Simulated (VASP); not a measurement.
# VClO (Pmmn) in VASP: relaxation of the atoms with PBEsol+U

Aim: the relaxation of the atoms of VClO with PBEsol+U.

Everything below comes from runs of VASP 6.6.1. Logs are shortened: lines on timing, memory, paths and dates and some standing lists are left out, and cuts for length are marked.

## Step 1: The cell of the first run

It takes space group Pmmn (No. 59, orthorhombic). Conventional cell: a = 3.328 Å, b = 3.783 Å, c = 8.349 Å, α = 90.00°, β = 90.00°, γ = 90.00°. Within 2.6 Å of V (site symmetry mm2) lie 4 O at 1.98 to 2.09 Å and 2 Cl at 2.38 Å. Within 3.1 Å of Cl (site symmetry mm2) lie 2 V at 2.38 Å and 1 O at 2.96 Å. Within 2.7 Å of O (site symmetry mm2) lie 4 V at 1.98 to 2.09 Å and 4 O at 2.61 Å.

## Step 2: Relaxation of the atoms, PBEsol+U, collinear spin, antiferromagnetic start

File INCAR:

```
SYSTEM = VClO
PREC = Accurate ; ENCUT = 520
EDIFF = 1E-6 ; ISMEAR = -1
SIGMA = 0.01 ; LREAL = Auto
LASPH = .True. ; NELM = 150
ALGO = Normal ; ISIF = 2
LWAVE = .False. ; LCHARG = .False.
ISPIN = 2 ; MAGMOM = 2 2 -2 -2 2 2 -2 -2 2 2 -2 -2 2 2 -2 -2 0 0 0 0 0 0 0 0 0 0 0 0 0 0 0 0 0 0 0 0 0 0 0 0 0 0 0 0 0 0 0 0
LORBIT = 11 ; NUPDOWN = 0.0
LMAXMIX = 4 ; LDAU = .True.
LDAUTYPE = 2 ; LDAUL = 2 -1 -1
LDAUU = 4 0 0 ; LDAUJ = 0 0 0
LDAUPRINT = 1 ; GGA = PS
IBRION = 2 ; NSW = 100
EDIFFG = -0.015 ; NCORE = 4
```

File KPOINTS:

```
Automatic mesh
0
Gamma
  1 1 1
  0 0 0
```

File POSCAR:

```
VClO
1.0
    6.6569483592      7.5653300701      0.0000000000
   -6.6569483592      7.5653300701      0.0000000000
    0.0000000000      0.0000000000      8.3486129020
V Cl O
16 16 16
Direct
    0.1250000000      0.3750000000      0.1098370989
    0.3750000000      0.1250000000      0.1098370989
    0.1250000000      0.1250000000      0.8901629030
    0.3750000000      0.3750000000      0.8901629030
    0.1250000000      0.8750000000      0.1098370989
    0.3750000000      0.6250000000      0.1098370989
    0.1250000000      0.6250000000      0.8901629030
    0.3750000000      0.8750000000      0.8901629030
    0.6250000000      0.3750000000      0.1098370989
    0.8750000000      0.1250000000      0.1098370989
    0.6250000000      0.1250000000      0.8901629030
    0.8750000000      0.3750000000      0.8901629030
    0.6250000000      0.8750000000      0.1098370989
    0.8750000000      0.6250000000      0.1098370989
    0.6250000000      0.6250000000      0.8901629030
    0.8750000000      0.8750000000      0.8901629030
    0.0000000000      0.2500000000      0.6863945751
    0.2500000000      0.0000000000      0.6863945751
    0.0000000000      0.0000000000      0.3136053850
    0.2500000000      0.2500000000      0.3136053850
    0.0000000000      0.7500000000      0.6863945751
    0.2500000000      0.5000000000      0.6863945751
    0.0000000000      0.5000000000      0.3136053850
    0.2500000000      0.7500000000      0.3136053850
    0.5000000000      0.2500000000      0.6863945751
    0.7500000000      0.0000000000      0.6863945751
    0.5000000000      0.0000000000      0.3136053850
    0.7500000000      0.2500000000      0.3136053850
    0.5000000000      0.7500000000      0.6863945751
    0.7500000000      0.5000000000      0.6863945751
    0.5000000000      0.5000000000      0.3136053850
    0.7500000000      0.7500000000      0.3136053850
    0.0000000000      0.0000000000      0.9592431229
    0.2500000000      0.2500000000      0.9592431229
    0.0000000000      0.2500000000      0.0407569152
    0.2500000000      0.0000000000      0.0407569152
    0.0000000000      0.5000000000      0.9592431229
    0.2500000000      0.7500000000      0.9592431229
    0.0000000000      0.7500000000      0.0407569152
    0.2500000000      0.5000000000      0.0407569152
    0.5000000000      0.0000000000      0.9592431229
    0.7500000000      0.2500000000      0.9592431229
    0.5000000000      0.2500000000      0.0407569152
    0.7500000000      0.0000000000      0.0407569152
    0.5000000000      0.5000000000      0.9592431229
    0.7500000000      0.7500000000      0.9592431229
    0.5000000000      0.7500000000      0.0407569152
    0.7500000000      0.5000000000      0.0407569152
```

Potentials or basis: VASP PAW PBE potentials, release 64 (V_sv, Cl, O).

Command:

```
cat potpaw_PBE.64/V_sv/POTCAR potpaw_PBE.64/Cl/POTCAR potpaw_PBE.64/O/POTCAR > POTCAR
mpirun -np 8 vasp_gam > vasp.out
```

OUTCAR:

```text
SYSTEM = VClO
   PREC = Accurate
   ENCUT = 520
   EDIFF = 1E-6
   ISMEAR = -1
   LREAL = Auto
   LASPH = .True.
   NELM = 150
   ISIF = 2
   ISPIN = 2
   LORBIT = 11
   NUPDOWN = 0.0
   GGA = PS
   IBRION = 2
   NSW = 100
   EDIFFG = -0.015

 ion  position               nearest neighbor table
   1  0.125  0.375  0.110-  35 1.98  40 1.98  37 2.09  34 2.09  20 2.38  23 2.38
   2  0.375  0.125  0.110-  36 1.98  43 1.98  41 2.09  34 2.09  20 2.38  27 2.38
   3  0.125  0.125  0.890-  33 1.98  34 1.98  35 2.09  36 2.09  17 2.38  18 2.38
   4  0.375  0.375  0.890-  34 1.98  45 1.98  43 2.09  40 2.09  22 2.38  25 2.38
   5  0.125  0.875  0.110-  36 1.98  39 1.98  38 2.09  33 2.09  19 2.38  24 2.38
   6  0.375  0.625  0.110-  40 1.98  47 1.98  45 2.09  38 2.09  24 2.38  31 2.38
[... 8 lines left out ...]
  15  0.625  0.625  0.890-  45 1.98  46 1.98  47 2.09  48 2.09  29 2.38  30 2.38
  16  0.875  0.875  0.890-  33 1.98  46 1.98  44 2.09  39 2.09  21 2.38  26 2.38
  17  0.000  0.250  0.686-   3 2.38  12 2.38
[... 17 lines left out ...]
  35  0.000  0.250  0.041-   1 1.98  10 1.98   3 2.09  12 2.09
  36  0.250  0.000  0.041-   2 1.98   5 1.98   3 2.09   8 2.09
  37  0.000  0.500  0.959-   7 1.98  12 1.98   1 2.09  14 2.09
  38  0.250  0.750  0.959-   7 1.98   8 1.98   5 2.09   6 2.09
[... 8 lines left out ...]
  47  0.500  0.750  0.041-   6 1.98  13 1.98   8 2.09  15 2.09
  48  0.750  0.500  0.041-   9 1.98  14 1.98  12 2.09  15 2.09

  LATTYP: Found a base centered orthorhombic cell.
 ALAT       =    13.3138967184
 B/A-ratio  =     1.1364561751
 C/A-ratio  =     0.6270600620

  Lattice vectors:

 A1 = (   6.6569483592,  -7.5653300701,   0.0000000000)
 A2 = (   6.6569483592,   7.5653300701,   0.0000000000)
 A3 = (   0.0000000000,   0.0000000000,   8.3486129020)

Analysis of symmetry for initial positions (statically):
=====================================================================
 Subroutine PRICEL returns following result:

  LATTYP: Found a simple orthorhombic cell.
 ALAT       =     3.3284741796
 B/A-ratio  =     1.1364561751
 C/A-ratio  =     2.5082402481
[... 12 lines left out ...]
 Subroutine GETGRP returns: Found  8 space group operations
 (whereof  4 operations were pure point group operations)
 out of a pool of  8 trial point group operations.

The static configuration has the point symmetry C_2v.
 The point group associated with its full space group is D_2h.

Analysis of symmetry for dynamics (positions and initial velocities):
=====================================================================
 Subroutine PRICEL returns following result:

  LATTYP: Found a simple orthorhombic cell.
 ALAT       =     3.3284741796
 B/A-ratio  =     1.1364561751
 C/A-ratio  =     2.5082402481
[... 12 lines left out ...]
 Subroutine GETGRP returns: Found  8 space group operations
 (whereof  4 operations were pure point group operations)
 out of a pool of  8 trial point group operations.

The dynamic configuration has the point symmetry C_2v.
 The point group associated with its full space group is D_2h.

Analysis of structural, dynamic, and magnetic symmetry:
=====================================================================
 Subroutine PRICEL returns following result:

  LATTYP: Found a simple orthorhombic cell.
 ALAT       =     3.3284741796
 B/A-ratio  =     1.1364561751
 C/A-ratio  =     2.5082402481
[... 12 lines left out ...]
 Subroutine GETGRP returns: Found  8 space group operations
 (whereof  4 operations were pure point group operations)
 out of a pool of  8 trial point group operations.

The overall configuration has the point symmetry C_2v.
 The point group associated with its full space group is D_2h.

 Subroutine INISYM returns: Found  8 space group operations
 (whereof  4 operations are pure point group operations),
 and found     8 'primitive' translations

----------------------------------------------------------------------------------------

                                     Primitive cell

  volume of cell :     105.1132

  direct lattice vectors                    reciprocal lattice vectors
     3.328474180  0.000000000  0.000000000     0.300437962  0.000000000  0.000000000
     0.000000000  3.782665035  0.000000000     0.000000000  0.264363879  0.000000000
     0.000000000  0.000000000  8.348612902     0.000000000  0.000000000  0.119780377

  length of vectors
     3.328474180  3.782665035  8.348612902     0.300437962  0.264363879  0.119780377

[... 61 lines left out ...]
   LASPH  =      T    aspherical Exc in radial PAW
   ENCUT  =  520.0 eV  38.22 Ry    6.18 a.u.  18.74 18.74 15.52*2*pi/ulx,y,z
   NELM   =    150;   NELMIN=  2; NELMDL= -5     # of ELM steps
   EDIFF  = 0.1E-05   stopping-criterion for ELM
   LREAL  =      T    real-space projection
   EDIFFG = -.1E-01   stopping-criterion for IOM
   NSW    =    100    number of steps for IOM
   IBRION =      2    ionic relax: 0-MD 1-quasi-New 2-CG
   NFREE  =      1    steps in history (QN), initial steepest desc. (CG)
   ISIF   =      2    stress and relaxation
   ISYM   =      2    0-nonsym 1-usesym 2-fastsym
   POTIM  = 0.5000    time-step for ionic-motion
   TEBEG  =    0.0;   TEEND  =   0.0 temperature during run
   PSTRESS=    0.0 pullay stress
   NELECT =     416.0000    total number of electrons
   NUPDOWN=       0.0000    fix difference up-down
   EMIN   =  10.00;   EMAX   =-10.00  energy-range for DOS
   EFERMI =   0.00;   METHOD = LEGACY
   ISMEAR =    -1;   SIGMA  =   0.01  broadening in eV -4-tet -1-fermi 0-gaus
   EFERMI_NEDOS =   21; number of points for ismear=-14 and -15
   IALGO  =     38    algorithm
   IMIX   =      4    mixing-type and parameters
     AMIX     =   0.40;   BMIX     =  1.00
     AMIX_MAG =   1.60;   BMIX_MAG =  1.00
  volume/ion in A,a.u.               =      17.52       118.22
  Fermi-wavevector in a.u.,A,eV,Ry     =   1.294763  2.446747 22.808945  1.676410
  Thomas-Fermi vector in A             =   2.426325
   LORBIT       =     11    0 simple, 1 ext, 2 COOP (PROOUT), +10 PAW based schemes
 LDA+U is selected, type is set to LDAUTYPE =  2
   angular momentum for each species LDAUL =     2   -1   -1
   U (eV)           for each species LDAUU =   4.0  0.0  0.0
   J (eV)           for each species LDAUJ =   0.0  0.0  0.0
   GGA     = PS    functional components
   LHFCALC =     F    Hartree Fock is set to
   AEXX    =    0.0000 exact exchange contribution
   IVDW    =     0    specifies the selected vdW correction
   LEPSILON=     F    determine dielectric tensor
   LRPA    =     F    only Hartree local field effects (RPA)
 conjugate gradient relaxation of ions
 spin polarized calculation
  energy-cutoff  :      520.00
  volume of cell :      840.91
 maximum number of plane-waves:     11340
 NGX is ok and might be reduce to    80
   NGX = 37   NGY = 37   NGZ = 31

--------------------------------------- Ionic step        1  -------------------------------------------

 number of electron     416.0000049 magnetization      -0.0000000

 Free energy of the ion-electron system (eV)
  ---------------------------------------------------
  ext. energy  EPLUGINS =         0.00000000
  ---------------------------------------------------
  free energy    TOTEN  =      -317.97641612 eV

  energy without entropy =     -317.97641612  energy(sigma->0) =     -317.97641612

------------------------ aborting loop because EDIFF is reached ----------------------------------------

  FORCE on cell =-STRESS in cart. coord.  units (eV):
  Direction    XX          YY          ZZ          XY          YZ          ZX
  --------------------------------------------------------------------------------------
  -------------------------------------------------------------------------------------
  Total        7.9568988     15.2718324      7.2892840      0.0000000      0.0000000      0.0000000
  in kB       15.1602732     29.0974107     13.8882673      0.0000000      0.0000000      0.0000000
  external PRESSURE =      19.3819837 kB  Pullay stress =       0.0000000 kB
[... 1171 lines left out ...]
--------------------------------------- Ionic step        9  -------------------------------------------

 number of electron     415.9999924 magnetization      -0.0000000

 Free energy of the ion-electron system (eV)
  ---------------------------------------------------
  ext. energy  EPLUGINS =         0.00000000
  ---------------------------------------------------
  free energy    TOTEN  =      -318.01310615 eV

  energy without entropy =     -318.01310615  energy(sigma->0) =     -318.01310615

 E-fermi :   2.8847     XC(G=0):  -9.5468

 val. band max:        2.6021594123   @ k =   0.0000   0.0000   0.0000
 cond. band min:       4.5168859032   @ k =   0.0000   0.0000   0.0000
 fundamental gap:      1.9147264909
 Fermi energy:         2.8846803484

 spin component 1

 k-point     1 :       0.0000    0.0000    0.0000
  band No.  band energies     occupation
      1     -62.0711      1.00000
      2     -62.0701      1.00000
      3     -62.0685      1.00000
      4     -62.0685      1.00000
      5     -62.0685      1.00000
      6     -62.0685      1.00000
[... 212 lines left out ...]
    219       5.9104      0.00000
    220       5.9104      0.00000
 Fermi energy:         2.8846803484

 spin component 2

 k-point     1 :       0.0000    0.0000    0.0000
  band No.  band energies     occupation
      1     -62.0711      1.00000
      2     -62.0701      1.00000
      3     -62.0685      1.00000
      4     -62.0685      1.00000
      5     -62.0685      1.00000
      6     -62.0685      1.00000
[... 212 lines left out ...]
    219       5.9104      0.00000
    220       5.9104      0.00000
 [bands above 220 left out]

------------------------ aborting loop because EDIFF is reached ----------------------------------------

  FORCE on cell =-STRESS in cart. coord.  units (eV):
  Direction    XX          YY          ZZ          XY          YZ          ZX
  --------------------------------------------------------------------------------------
  -------------------------------------------------------------------------------------
  Total        3.3788462     12.7228272      0.0532393      0.0000000      0.0000000      0.0000000
  in kB        6.4377131     24.2407929      0.1014368      0.0000000      0.0000000      0.0000000
  external PRESSURE =      10.2599809 kB  Pullay stress =       0.0000000 kB
[... 63 lines left out ...]
  FREE ENERGIE OF THE ION-ELECTRON SYSTEM (eV)
  ---------------------------------------------------
  free  energy   TOTEN  =      -318.0131061496 eV

  energy  without entropy=     -318.0131061496  energy(sigma->0) =     -318.01310615

 reached required accuracy - stopping structural energy minimisation

 total charge

# of ion       s       p       d       tot
------------------------------------------
    1        2.228   6.218   2.853  11.299
    2        2.228   6.218   2.853  11.299
    3        2.228   6.218   2.853  11.299
    4        2.228   6.218   2.853  11.299
    5        2.228   6.218   2.853  11.299
    6        2.228   6.218   2.853  11.299
[... 40 lines left out ...]
   47        1.551   3.514   0.000   5.065
   48        1.551   3.514   0.000   5.065
--------------------------------------------------
tot         85.911 212.169  45.648 343.729

 magnetization (x)

# of ion       s       p       d       tot
------------------------------------------
    1        0.013   0.013   1.868   1.895
    2        0.013   0.013   1.868   1.895
    3       -0.013  -0.013  -1.868  -1.895
    4       -0.013  -0.013  -1.868  -1.895
    5        0.013   0.013   1.868   1.895
    6        0.013   0.013   1.868   1.895
[... 40 lines left out ...]
   47       -0.001  -0.007   0.000  -0.009
   48       -0.001  -0.007   0.000  -0.009
--------------------------------------------------
tot          0.000   0.000  -0.000  -0.000
```

Run time: 11 min. Hardware: 8 MPI ranks of Intel Xeon Platinum 8259CL at 2.50GHz (Skylake/Cascade Lake), shared host; peak memory 0.29 GiB.

Results:

```
Free energy                                           : -318.0131 eV
Energy gained by relaxing                             : 0.8 meV/atom
Ionic steps                                           : 9
Pressure after relaxing                               : 1.0 GPa
Largest force after relaxing                          : 0.005 eV/Å
Net moment                                            : 0.00 μB per cell
Site moments                                          : V +1.90, -1.90 (each value once); Cl +0.02, -0.02 (each value once); O +0.01, -0.01 (each value once) μB
Valence electrons inside the program's atomic spheres : V 11.30; Cl 5.12; O 5.07
```

Forces on the atoms (eV/Å):
```
V    0.000  0.000 -0.005
V    0.000  0.000 -0.005
V    0.000  0.000  0.005
V    0.000  0.000  0.005
V    0.000  0.000 -0.005
V    0.000  0.000 -0.005
V    0.000  0.000  0.005
V    0.000  0.000  0.005
V    0.000  0.000 -0.005
V    0.000  0.000 -0.005
V    0.000  0.000  0.005
V    0.000  0.000  0.005
V    0.000  0.000 -0.005
V    0.000  0.000 -0.005
V    0.000  0.000  0.005
V    0.000  0.000  0.005
Cl   0.000  0.000  0.000
Cl   0.000  0.000  0.000
Cl   0.000  0.000  0.000
Cl   0.000  0.000  0.000
Cl   0.000  0.000  0.000
Cl   0.000  0.000  0.000
Cl   0.000  0.000  0.000
Cl   0.000  0.000  0.000
Cl   0.000  0.000  0.000
Cl   0.000  0.000  0.000
Cl   0.000  0.000  0.000
Cl   0.000  0.000  0.000
Cl   0.000  0.000  0.000
Cl   0.000  0.000  0.000
Cl   0.000  0.000  0.000
Cl   0.000  0.000  0.000
O    0.000  0.000 -0.002
O    0.000  0.000 -0.002
O    0.000  0.000  0.002
O    0.000  0.000  0.002
O    0.000  0.000 -0.002
O    0.000  0.000 -0.002
O    0.000  0.000  0.002
O    0.000  0.000  0.002
O    0.000  0.000 -0.002
O    0.000  0.000 -0.002
O    0.000  0.000  0.002
O    0.000  0.000  0.002
O    0.000  0.000 -0.002
O    0.000  0.000 -0.002
O    0.000  0.000  0.002
O    0.000  0.000  0.002
```

Step by step:
```csv
step,energy change (eV),largest force (eV/Å),pressure (GPa)
1,0.0000,0.1373,1.94
2,-0.0212,0.0931,1.62
3,-0.0331,0.0505,1.13
4,-0.0333,0.0392,1.19
5,-0.0353,0.0251,1.14
6,-0.0358,0.0318,1.10
7,-0.0355,0.0583,1.03
8,-0.0359,0.0404,1.08
9,-0.0367,0.0054,1.03
```

Final structure:
```cif
data_structure
_symmetry_space_group_name_H-M 'P 1'
_symmetry_Int_Tables_number 1
_cell_length_a 10.0772
_cell_length_b 10.0772
_cell_length_c 8.3486
_cell_angle_alpha 90.000
_cell_angle_beta 90.000
_cell_angle_gamma 82.691
_cell_volume 840.91
loop_
_atom_site_label
_atom_site_type_symbol
_atom_site_fract_x
_atom_site_fract_y
_atom_site_fract_z
_atom_site_occupancy
V1 V 0.12500 0.37500 0.11122 1
V2 V 0.37500 0.12500 0.11122 1
V3 V 0.12500 0.12500 0.88878 1
V4 V 0.37500 0.37500 0.88878 1
V5 V 0.12500 0.87500 0.11122 1
V6 V 0.37500 0.62500 0.11122 1
V7 V 0.12500 0.62500 0.88878 1
V8 V 0.37500 0.87500 0.88878 1
V9 V 0.62500 0.37500 0.11122 1
V10 V 0.87500 0.12500 0.11122 1
V11 V 0.62500 0.12500 0.88878 1
V12 V 0.87500 0.37500 0.88878 1
V13 V 0.62500 0.87500 0.11122 1
V14 V 0.87500 0.62500 0.11122 1
V15 V 0.62500 0.62500 0.88878 1
V16 V 0.87500 0.87500 0.88878 1
Cl1 Cl 0.00000 0.25000 0.68366 1
Cl2 Cl 0.25000 0.00000 0.68366 1
Cl3 Cl 0.00000 0.00000 0.31634 1
Cl4 Cl 0.25000 0.25000 0.31634 1
Cl5 Cl 0.00000 0.75000 0.68366 1
Cl6 Cl 0.25000 0.50000 0.68366 1
Cl7 Cl 0.00000 0.50000 0.31634 1
Cl8 Cl 0.25000 0.75000 0.31634 1
Cl9 Cl 0.50000 0.25000 0.68366 1
Cl10 Cl 0.75000 0.00000 0.68366 1
Cl11 Cl 0.50000 0.00000 0.31634 1
Cl12 Cl 0.75000 0.25000 0.31634 1
Cl13 Cl 0.50000 0.75000 0.68366 1
Cl14 Cl 0.75000 0.50000 0.68366 1
Cl15 Cl 0.50000 0.50000 0.31634 1
Cl16 Cl 0.75000 0.75000 0.31634 1
O1 O 0.00000 0.00000 0.95855 1
O2 O 0.25000 0.25000 0.95855 1
O3 O 0.00000 0.25000 0.04145 1
O4 O 0.25000 0.00000 0.04145 1
O5 O 0.00000 0.50000 0.95855 1
O6 O 0.25000 0.75000 0.95855 1
O7 O 0.00000 0.75000 0.04145 1
O8 O 0.25000 0.50000 0.04145 1
O9 O 0.50000 0.00000 0.95855 1
O10 O 0.75000 0.25000 0.95855 1
O11 O 0.50000 0.25000 0.04145 1
O12 O 0.75000 0.00000 0.04145 1
O13 O 0.50000 0.50000 0.95855 1
O14 O 0.75000 0.75000 0.95855 1
O15 O 0.50000 0.75000 0.04145 1
O16 O 0.75000 0.50000 0.04145 1
```

Eigenvalues of the final occupation matrices:
| site | spin | trace | eigenvalues |
| --- | --- | --- | --- |
| site 1 d | 1 | 2.38 | 0.10 0.20 0.23 0.92 0.93 |
| site 1 d | 2 | 0.50 | 0.04 0.04 0.08 0.17 0.18 |
| site 2 d | 1 | 2.38 | 0.10 0.20 0.23 0.92 0.93 |
| site 2 d | 2 | 0.50 | 0.04 0.04 0.08 0.17 0.18 |
| site 3 d | 1 | 0.50 | 0.04 0.04 0.08 0.17 0.18 |
| site 3 d | 2 | 2.38 | 0.10 0.20 0.23 0.92 0.93 |
| site 4 d | 1 | 0.50 | 0.04 0.04 0.08 0.17 0.18 |
| site 4 d | 2 | 2.38 | 0.10 0.20 0.23 0.92 0.93 |
| site 5 d | 1 | 2.38 | 0.10 0.20 0.23 0.92 0.93 |
| site 5 d | 2 | 0.50 | 0.04 0.04 0.08 0.17 0.18 |
| site 6 d | 1 | 2.38 | 0.10 0.20 0.23 0.92 0.93 |
| site 6 d | 2 | 0.50 | 0.04 0.04 0.08 0.17 0.18 |

Caveat: the k points lie up to 0.75 Å⁻¹ apart; the PAW data sets were made with another functional, which shifts forces and pressure a little; this functional lacks dispersion, which binds the layers, so the pressure and a relaxed spacing across them are unreliable; the total moment is fixed, so each spin has its own Fermi level.
